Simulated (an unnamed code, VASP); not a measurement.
## GaN: VASP beside the unnamed code

Aim: how closely do two programs agree when they are given the same cell, functional and k mesh? The cell is taken from a series of runs on this material, whose earlier steps may have relaxed, scaled, displaced or heated it; both programs get it as it stands.

Calculated with the unnamed code; plane waves, with VASP 6.6.1 beside it; PBE.

## Step 1: Starting point

Symmetry: Imm2, No. 44, orthorhombic system. The conventional cell has a = 3.184 Å, b = 3.214 Å, c = 4.574 Å, α = 90.00°, β = 90.00°, γ = 90.00°. Nearest to N lie 4 Ga at 1.96 to 1.97 Å. Nearest to Ga lie 4 N at 1.96 to 1.97 Å. Farther neighbours and most contacts between anions are not listed.

## Step 2: VASP: zone-centre phonons, PBE

Second derivatives magnify differences that forces hide, and they need a tight electronic threshold.

Lines of VASP's logs that name or quote its potential files are left out.

The input, INCAR:

```
SYSTEM = GaN
PREC = Accurate
ENCUT = 600
EDIFF = 1E-08
NELM = 120
ISMEAR = 0
SIGMA = 0.01
LREAL = .FALSE.
ALGO = Normal
GGA = PE
NBANDS = 15
LORBIT = 11
LWAVE = .FALSE.
LCHARG = .FALSE.
ISIF = 2
IBRION = 8
LASPH = .TRUE.
GGA_COMPAT = .FALSE.
EFERMI = MIDGAP
KPAR = 2
```

The input, POSCAR:

```
GaN
1.0
   -0.0105300431      2.2622000193      2.2870002820
    2.2622000193     -0.0105300431      2.2870002820
    2.2516699762      2.2516699762      0.0000000000
N Ga
1 1
Direct
    0.2506523349      0.2506523349      0.2493476651
    0.9993476651      0.9993476651      0.0006523349
```

The input, KPOINTS:

```
Automatic mesh
0
Gamma
16 16 16
0 0 0
```

The projector-augmented-wave data sets are N and Ga_d (PBE family, release 64).

The run is started by

```sh
> mpirun -np 2 vasp_std
```

Numbers of over 12 decimals in the logs are rounded to 6 here.

Log:

```text
[banner, memory and clock lines left out]
running    2 mpi-ranks, on    1 nodes
 distrk:  each k-point on    1 cores,    2 groups
 distr:  one band on    1 cores,    1 groups

 POSCAR found type information on POSCAR N Ga
 POSCAR found :  2 types and       2 ions
 LDA part: xc-table for (Slater+PW92), standard interpolation
 POSCAR, INCAR and KPOINTS ok, starting setup
 FFT: planning ... GRIDC
 FFT: planning ... GRID_SOFT
 FFT: planning ... GRID
 WAVECAR not read
 entering main loop
       N       E                     dE             d eps       ncg     rms          rms(c)
DAV:   1     0.915644761612E+02    0.91564E+02   -0.10235E+04 20422   0.232E+03
DAV:   2    -0.696474535178E+01   -0.98529E+02   -0.91545E+02 21222   0.365E+02
DAV:   3    -0.140212602424E+02   -0.70565E+01   -0.70181E+01 21031   0.832E+01
DAV:   4    -0.141173996101E+02   -0.96139E-01   -0.96109E-01 23741   0.106E+01
DAV:   5    -0.141186702038E+02   -0.12706E-02   -0.12706E-02 22090   0.109E+00    0.763E+00
DAV:   6    -0.121532829121E+02    0.19654E+01   -0.52219E+00 28044   0.421E+01    0.267E+00
DAV:   7    -0.121602940523E+02   -0.70111E-02   -0.32462E-01 20891   0.718E+00    0.174E+00
DAV:   8    -0.121571088788E+02    0.31852E-02   -0.64974E-02 21087   0.364E+00    0.792E-01
DAV:   9    -0.121527411037E+02    0.43678E-02   -0.15967E-02 28368   0.300E+00    0.206E-01
DAV:  10    -0.121530992554E+02   -0.35815E-03   -0.15391E-03 21313   0.578E-01    0.938E-02
DAV:  11    -0.121530230667E+02    0.76189E-04   -0.27339E-04 27665   0.278E-01    0.968E-03
DAV:  12    -0.121530293556E+02   -0.62889E-05   -0.28340E-05 21720   0.663E-02    0.843E-03
DAV:  13    -0.121530292113E+02    0.14430E-06   -0.14719E-06 23964   0.129E-02    0.212E-03
DAV:  14    -0.121530291504E+02    0.60877E-07   -0.65857E-08 24477   0.289E-03    0.594E-04
DAV:  15    -0.121530291460E+02    0.43547E-08   -0.40999E-09 17561   0.637E-04
   1 F= -.12153029E+02 E0= -.12153029E+02  d E =0.000000E+00
 Linear response reoptimize wavefunctions to high precision
DAV:   1    -0.121530291553E+02   -0.92268E-08   -0.39538E-10 15216   0.317E-04
DAV:   2    -0.121530291553E+02   -0.15461E-10   -0.13662E-10 12213   0.131E-04
 Linear response DOF=           4
 Linear response progress:
  Degree of freedom:   1/  4
       N       E                     dE             d eps       ncg     rms          rms(c)
RMM:   1    -0.235768511222E+00   -0.23577E+00    0.13452E-01147678   0.387E+00
RMM:   2    -0.230207827215E+00    0.55607E-02   -0.87640E-03109235   0.103E+00    0.134E-01
RMM:   3    -0.231413765539E+00   -0.12059E-02   -0.13139E-03121050   0.316E-01    0.679E-02
RMM:   4    -0.232784603523E+00   -0.13708E-02   -0.32193E-04116942   0.132E-01    0.189E-02
RMM:   5    -0.232935759245E+00   -0.15116E-03   -0.16191E-05123996   0.396E-02    0.400E-03
RMM:   6    -0.232851556735E+00    0.84203E-04   -0.11601E-06117394   0.102E-02    0.165E-03
RMM:   7    -0.232826781970E+00    0.24775E-04   -0.11010E-07123533   0.305E-03    0.885E-05
RMM:   8    -0.232828417488E+00   -0.16355E-05   -0.10805E-08121427   0.701E-04    0.426E-05
RMM:   9    -0.232828078375E+00    0.33911E-06   -0.29664E-09123197   0.224E-04    0.561E-06
RMM:  10    -0.232828019606E+00    0.58770E-07   -0.22576E-09124475   0.760E-05    0.373E-06
RMM:  11    -0.232828065697E+00   -0.46092E-07   -0.24790E-09123995   0.344E-05    0.472E-07
RMM:  12    -0.232828068424E+00   -0.27263E-08   -0.23612E-09111432   0.209E-05    0.301E-07
 first order change of Fermi-energy   0.18383E-03
 force on displaced ion       1 direction 1 : -11.415  -0.128   0.000
 Linear response progress:
  Degree of freedom:   2/  4
       N       E                     dE             d eps       ncg     rms          rms(c)
RMM:   1    -0.235737979927E+00   -0.23574E+00    0.13628E-01 43803   0.389E+00
RMM:   2    -0.230139569283E+00    0.55984E-02   -0.88426E-03 32941   0.102E+00    0.135E-01
RMM:   3    -0.231337010818E+00   -0.11974E-02   -0.13133E-03 36477   0.314E-01    0.681E-02
RMM:   4    -0.232708103955E+00   -0.13711E-02   -0.32915E-04 35233   0.133E-01    0.189E-02
RMM:   5    -0.232851230090E+00   -0.14313E-03   -0.16001E-05 37531   0.396E-02    0.384E-03
RMM:   6    -0.232770362149E+00    0.80868E-04   -0.11435E-06 35580   0.101E-02    0.162E-03
RMM:   7    -0.232746372875E+00    0.23989E-04   -0.10710E-07 37321   0.301E-03    0.983E-05
RMM:   8    -0.232747767523E+00   -0.13946E-05   -0.11368E-08 36739   0.700E-04    0.417E-05
RMM:   9    -0.232747697353E+00    0.70170E-07   -0.22849E-09 37592   0.220E-04    0.171E-05
RMM:  10    -0.232747471258E+00    0.22610E-06   -0.20812E-09 36268   0.833E-05    0.370E-06
RMM:  11    -0.232747493598E+00   -0.22339E-07   -0.20220E-09 37864   0.364E-05    0.144E-06
RMM:  12    -0.232747517495E+00   -0.23897E-07   -0.20008E-09 35848   0.230E-05    0.301E-07
RMM:  13    -0.232747517299E+00    0.19539E-09   -0.20019E-09 28409   0.184E-05    0.167E-07
 first order change of Fermi-energy   0.97547E+00
 force on displaced ion       1 direction 3 :   0.000   0.000 -11.547
 Linear response progress:
  Degree of freedom:   3/  4
       N       E                     dE             d eps       ncg     rms          rms(c)
RMM:   1    -0.160744001130E+00   -0.16074E+00    0.21920E-01 78712   0.874E+00
RMM:   2    -0.159154989368E+00    0.15890E-02   -0.32339E-02121728   0.167E+00    0.526E-02
RMM:   3    -0.159306007953E+00   -0.15102E-03   -0.23177E-03122697   0.401E-01    0.325E-02
RMM:   4    -0.158898887986E+00    0.40712E-03   -0.18152E-04128651   0.122E-01    0.348E-03
RMM:   5    -0.158906040857E+00   -0.71529E-05   -0.15337E-05133329   0.362E-02    0.218E-03
RMM:   6    -0.158909694793E+00   -0.36539E-05   -0.26875E-06130753   0.123E-02    0.390E-04
RMM:   7    -0.158910036811E+00   -0.34202E-06   -0.58308E-07135789   0.429E-03    0.336E-04
RMM:   8    -0.158911461284E+00   -0.14245E-05   -0.79197E-08128961   0.168E-03    0.526E-05
RMM:   9    -0.158911556949E+00   -0.95665E-07    0.90391E-09135629   0.622E-04    0.206E-05
RMM:  10    -0.158911672128E+00   -0.11518E-06    0.19834E-08134038   0.258E-04    0.308E-06
RMM:  11    -0.158911680889E+00   -0.87607E-08   -0.23977E-08133817   0.110E-04    0.250E-06
 first order change of Fermi-energy  -0.20161E-04
 force on displaced ion       2 direction 1 : -11.414  -0.139  -0.000
 Linear response progress:
  Degree of freedom:   4/  4
       N       E                     dE             d eps       ncg     rms          rms(c)
RMM:   1    -0.160962896753E+00   -0.16096E+00    0.21010E-01 23783   0.869E+00
RMM:   2    -0.159255774960E+00    0.17071E-02   -0.31793E-02 36372   0.165E+00    0.528E-02
RMM:   3    -0.159402123229E+00   -0.14635E-03   -0.24014E-03 36975   0.402E-01    0.327E-02
RMM:   4    -0.159003181113E+00    0.39894E-03   -0.18732E-04 38454   0.121E-01    0.358E-03
RMM:   5    -0.159006009700E+00   -0.28286E-05   -0.13474E-05 40198   0.358E-02    0.220E-03
RMM:   6    -0.159010035447E+00   -0.40257E-05   -0.13578E-06 39133   0.121E-02    0.408E-04
RMM:   7    -0.159010593674E+00   -0.55823E-06   -0.85792E-08 40844   0.420E-03    0.311E-04
RMM:   8    -0.159012214527E+00   -0.16209E-05    0.16517E-08 38667   0.161E-03    0.343E-05
RMM:   9    -0.159012218839E+00   -0.43124E-08    0.52894E-08 40278   0.614E-04    0.162E-05
 first order change of Fermi-energy  -0.97419E+00
 force on displaced ion       2 direction 3 :   0.000   0.000 -11.546
 Linear response finished
```

Parts of OUTCAR (step 2):

```text
ion  position               nearest neighbor table
   1  0.251  0.251  0.249-   2 1.96   2 1.96   2 1.97   2 1.97
   2  0.999  0.999  0.001-   1 1.96   1 1.96   1 1.97   1 1.97

  LATTYP: Found a body centered orthorhombic cell.
 ALAT       =     3.1843422183
 B/A-ratio  =     1.0093530963
 C/A-ratio  =     1.4364035805

 Subroutine GETGRP returns: Found  4 space group operations
 (whereof  4 operations were pure point group operations)

The static configuration has the point symmetry C_2v.

 Found    621 irreducible k-points:

   k-points           NKPTS =    621   k-points in BZ     NKDIM =    621   number of bands    NBANDS=     15

   dimension x,y,z NGX =    28 NGY =   28 NGZ =   28
   dimension x,y,z NGXF=    56 NGYF=   56 NGZF=   56

   ENCUT  =  600.0 eV  44.10 Ry    6.64 a.u.   6.42  6.42  6.36*2*pi/ulx,y,z

   NELECT =      18.0000    total number of electrons

 k-points in reciprocal lattice and weights: Automatic mesh
   0.00000000  0.00000000  0.00000000       0.000
   0.06250000  0.00000000  0.00000000       0.001
   0.12500000  0.00000000  0.00000000       0.001
   0.18750000  0.00000000  0.00000000       0.001
   0.25000000  0.00000000  0.00000000       0.001
   0.31250000 -0.00000000  0.00000000       0.001
   0.37500000  0.00000000  0.00000000       0.001
   0.43750000 -0.00000000  0.00000000       0.001
   0.50000000  0.00000000  0.00000000       0.000
[...]
0.25000000  0.25000000  0.50000000       0.000
  -0.25000000  0.25000000  0.50000000       0.000

 average (electrostatic) potential at core
       1 -62.3110       2 -63.7680

  Total        0.1859088      0.1859088     -0.0150988      0.2008345      0.0000000      0.0000000
  in kB       12.7251122     12.7251122     -1.0334875     13.7467541      0.0000000      0.0000000
  external PRESSURE =       8.1389123 kB  Pullay stress =       0.0000000 kB

  energy-cutoff  :      600.00
  volume of cell :       23.41
      direct lattice vectors                 reciprocal lattice vectors
    -0.010530043  2.262200019  2.287000282    -0.219999730  0.219999730  0.218626995
     2.262200019 -0.010530043  2.287000282     0.219999730 -0.219999730  0.218626995
     2.251669976  2.251669976  0.000000000     0.222057409  0.222057409 -0.218626995

 POSITION                                       TOTAL-FORCE (eV/Angst)
 -----------------------------------------------------------------------------------
      1.12583      1.12583      1.14648         0.000000      0.000000     -0.000588
      2.25167      2.25167      4.57102        -0.000000     -0.000000      0.000588
 -----------------------------------------------------------------------------------
    total drift:                               -0.000000     -0.000000     -0.000051

 Eigenvectors and eigenvalues of the dynamical matrix
 ----------------------------------------------------

   1 f  =   15.557222 THz    97.748908 2PiTHz  518.933063 cm-1    64.339471 meV
             X         Y         Z           dx          dy          dz
      1.125835  1.125835  1.146484    -0.000000   -0.000000    0.912567
      2.251670  2.251670  4.571017     0.000000    0.000000   -0.408928

   2 f  =   15.555839 THz    97.740220 2PiTHz  518.886940 cm-1    64.333752 meV
             X         Y         Z           dx          dy          dz
      1.125835  1.125835  1.146484     0.645232    0.645232    0.000000
      2.251670  2.251670  4.571017    -0.289268   -0.289268   -0.000000

   3 f  =   15.380153 THz    96.636351 2PiTHz  513.026682 cm-1    63.607173 meV
             X         Y         Z           dx          dy          dz
      1.125835  1.125835  1.146484     0.645336   -0.645336   -0.000000
      2.251670  2.251670  4.571017    -0.289035    0.289035    0.000000

   4 f/i=    0.000124 THz     0.000777 2PiTHz    0.004127 cm-1     0.000512 meV
             X         Y         Z           dx          dy          dz
      1.125835  1.125835  1.146484    -0.000000   -0.000000    0.408928
      2.251670  2.251670  4.571017    -0.000000   -0.000000    0.912567

   5 f/i=    0.002582 THz     0.016221 2PiTHz    0.086112 cm-1     0.010677 meV
             X         Y         Z           dx          dy          dz
      1.125835  1.125835  1.146484    -0.289268   -0.289268   -0.000000
      2.251670  2.251670  4.571017    -0.645232   -0.645232   -0.000000

   6 f/i=    0.002992 THz     0.018798 2PiTHz    0.099794 cm-1     0.012373 meV
             X         Y         Z           dx          dy          dz
      1.125835  1.125835  1.146484     0.289035   -0.289035   -0.000000
      2.251670  2.251670  4.571017     0.645336   -0.645336   -0.000000

 ELASTIC MODULI CONTR FROM IONIC RELAXATION (kBar)
 Direction    XX          YY          ZZ          XY          YZ          ZX
 --------------------------------------------------------------------------------
 XX          -0.4074     -0.4074     -0.5479    -11.0888      0.0000      0.0000
 YY          -0.4074     -0.4074     -0.5479    -11.0888      0.0000      0.0000
 ZZ          -0.5479     -0.5479     -0.7368    -14.9132      0.0000      0.0000
 XY         -11.0888    -11.0888    -14.9132   -301.8380      0.0000      0.0000
 YZ           0.0000      0.0000      0.0000      0.0000   -294.4186    -20.6761
 ZX           0.0000      0.0000      0.0000      0.0000    -20.6761   -290.1543
 --------------------------------------------------------------------------------
```

[end of part 1 of 2]

[Lines on the potential files, build, host, timing and source positions are cut from VASP's logs without a mark.]

[Logs are printed without paths, hosts, clocks, repeated set-up lines and the standing remarks that a program may print on its own settings, such as how far it seeks lower states.]

[Hosts, paths, dates, database ids (printed as entryN), source tags and the programs' standing remarks are cut or masked in the printed files.]

[VASP runs that did not converge can be left out without a line of their own.]
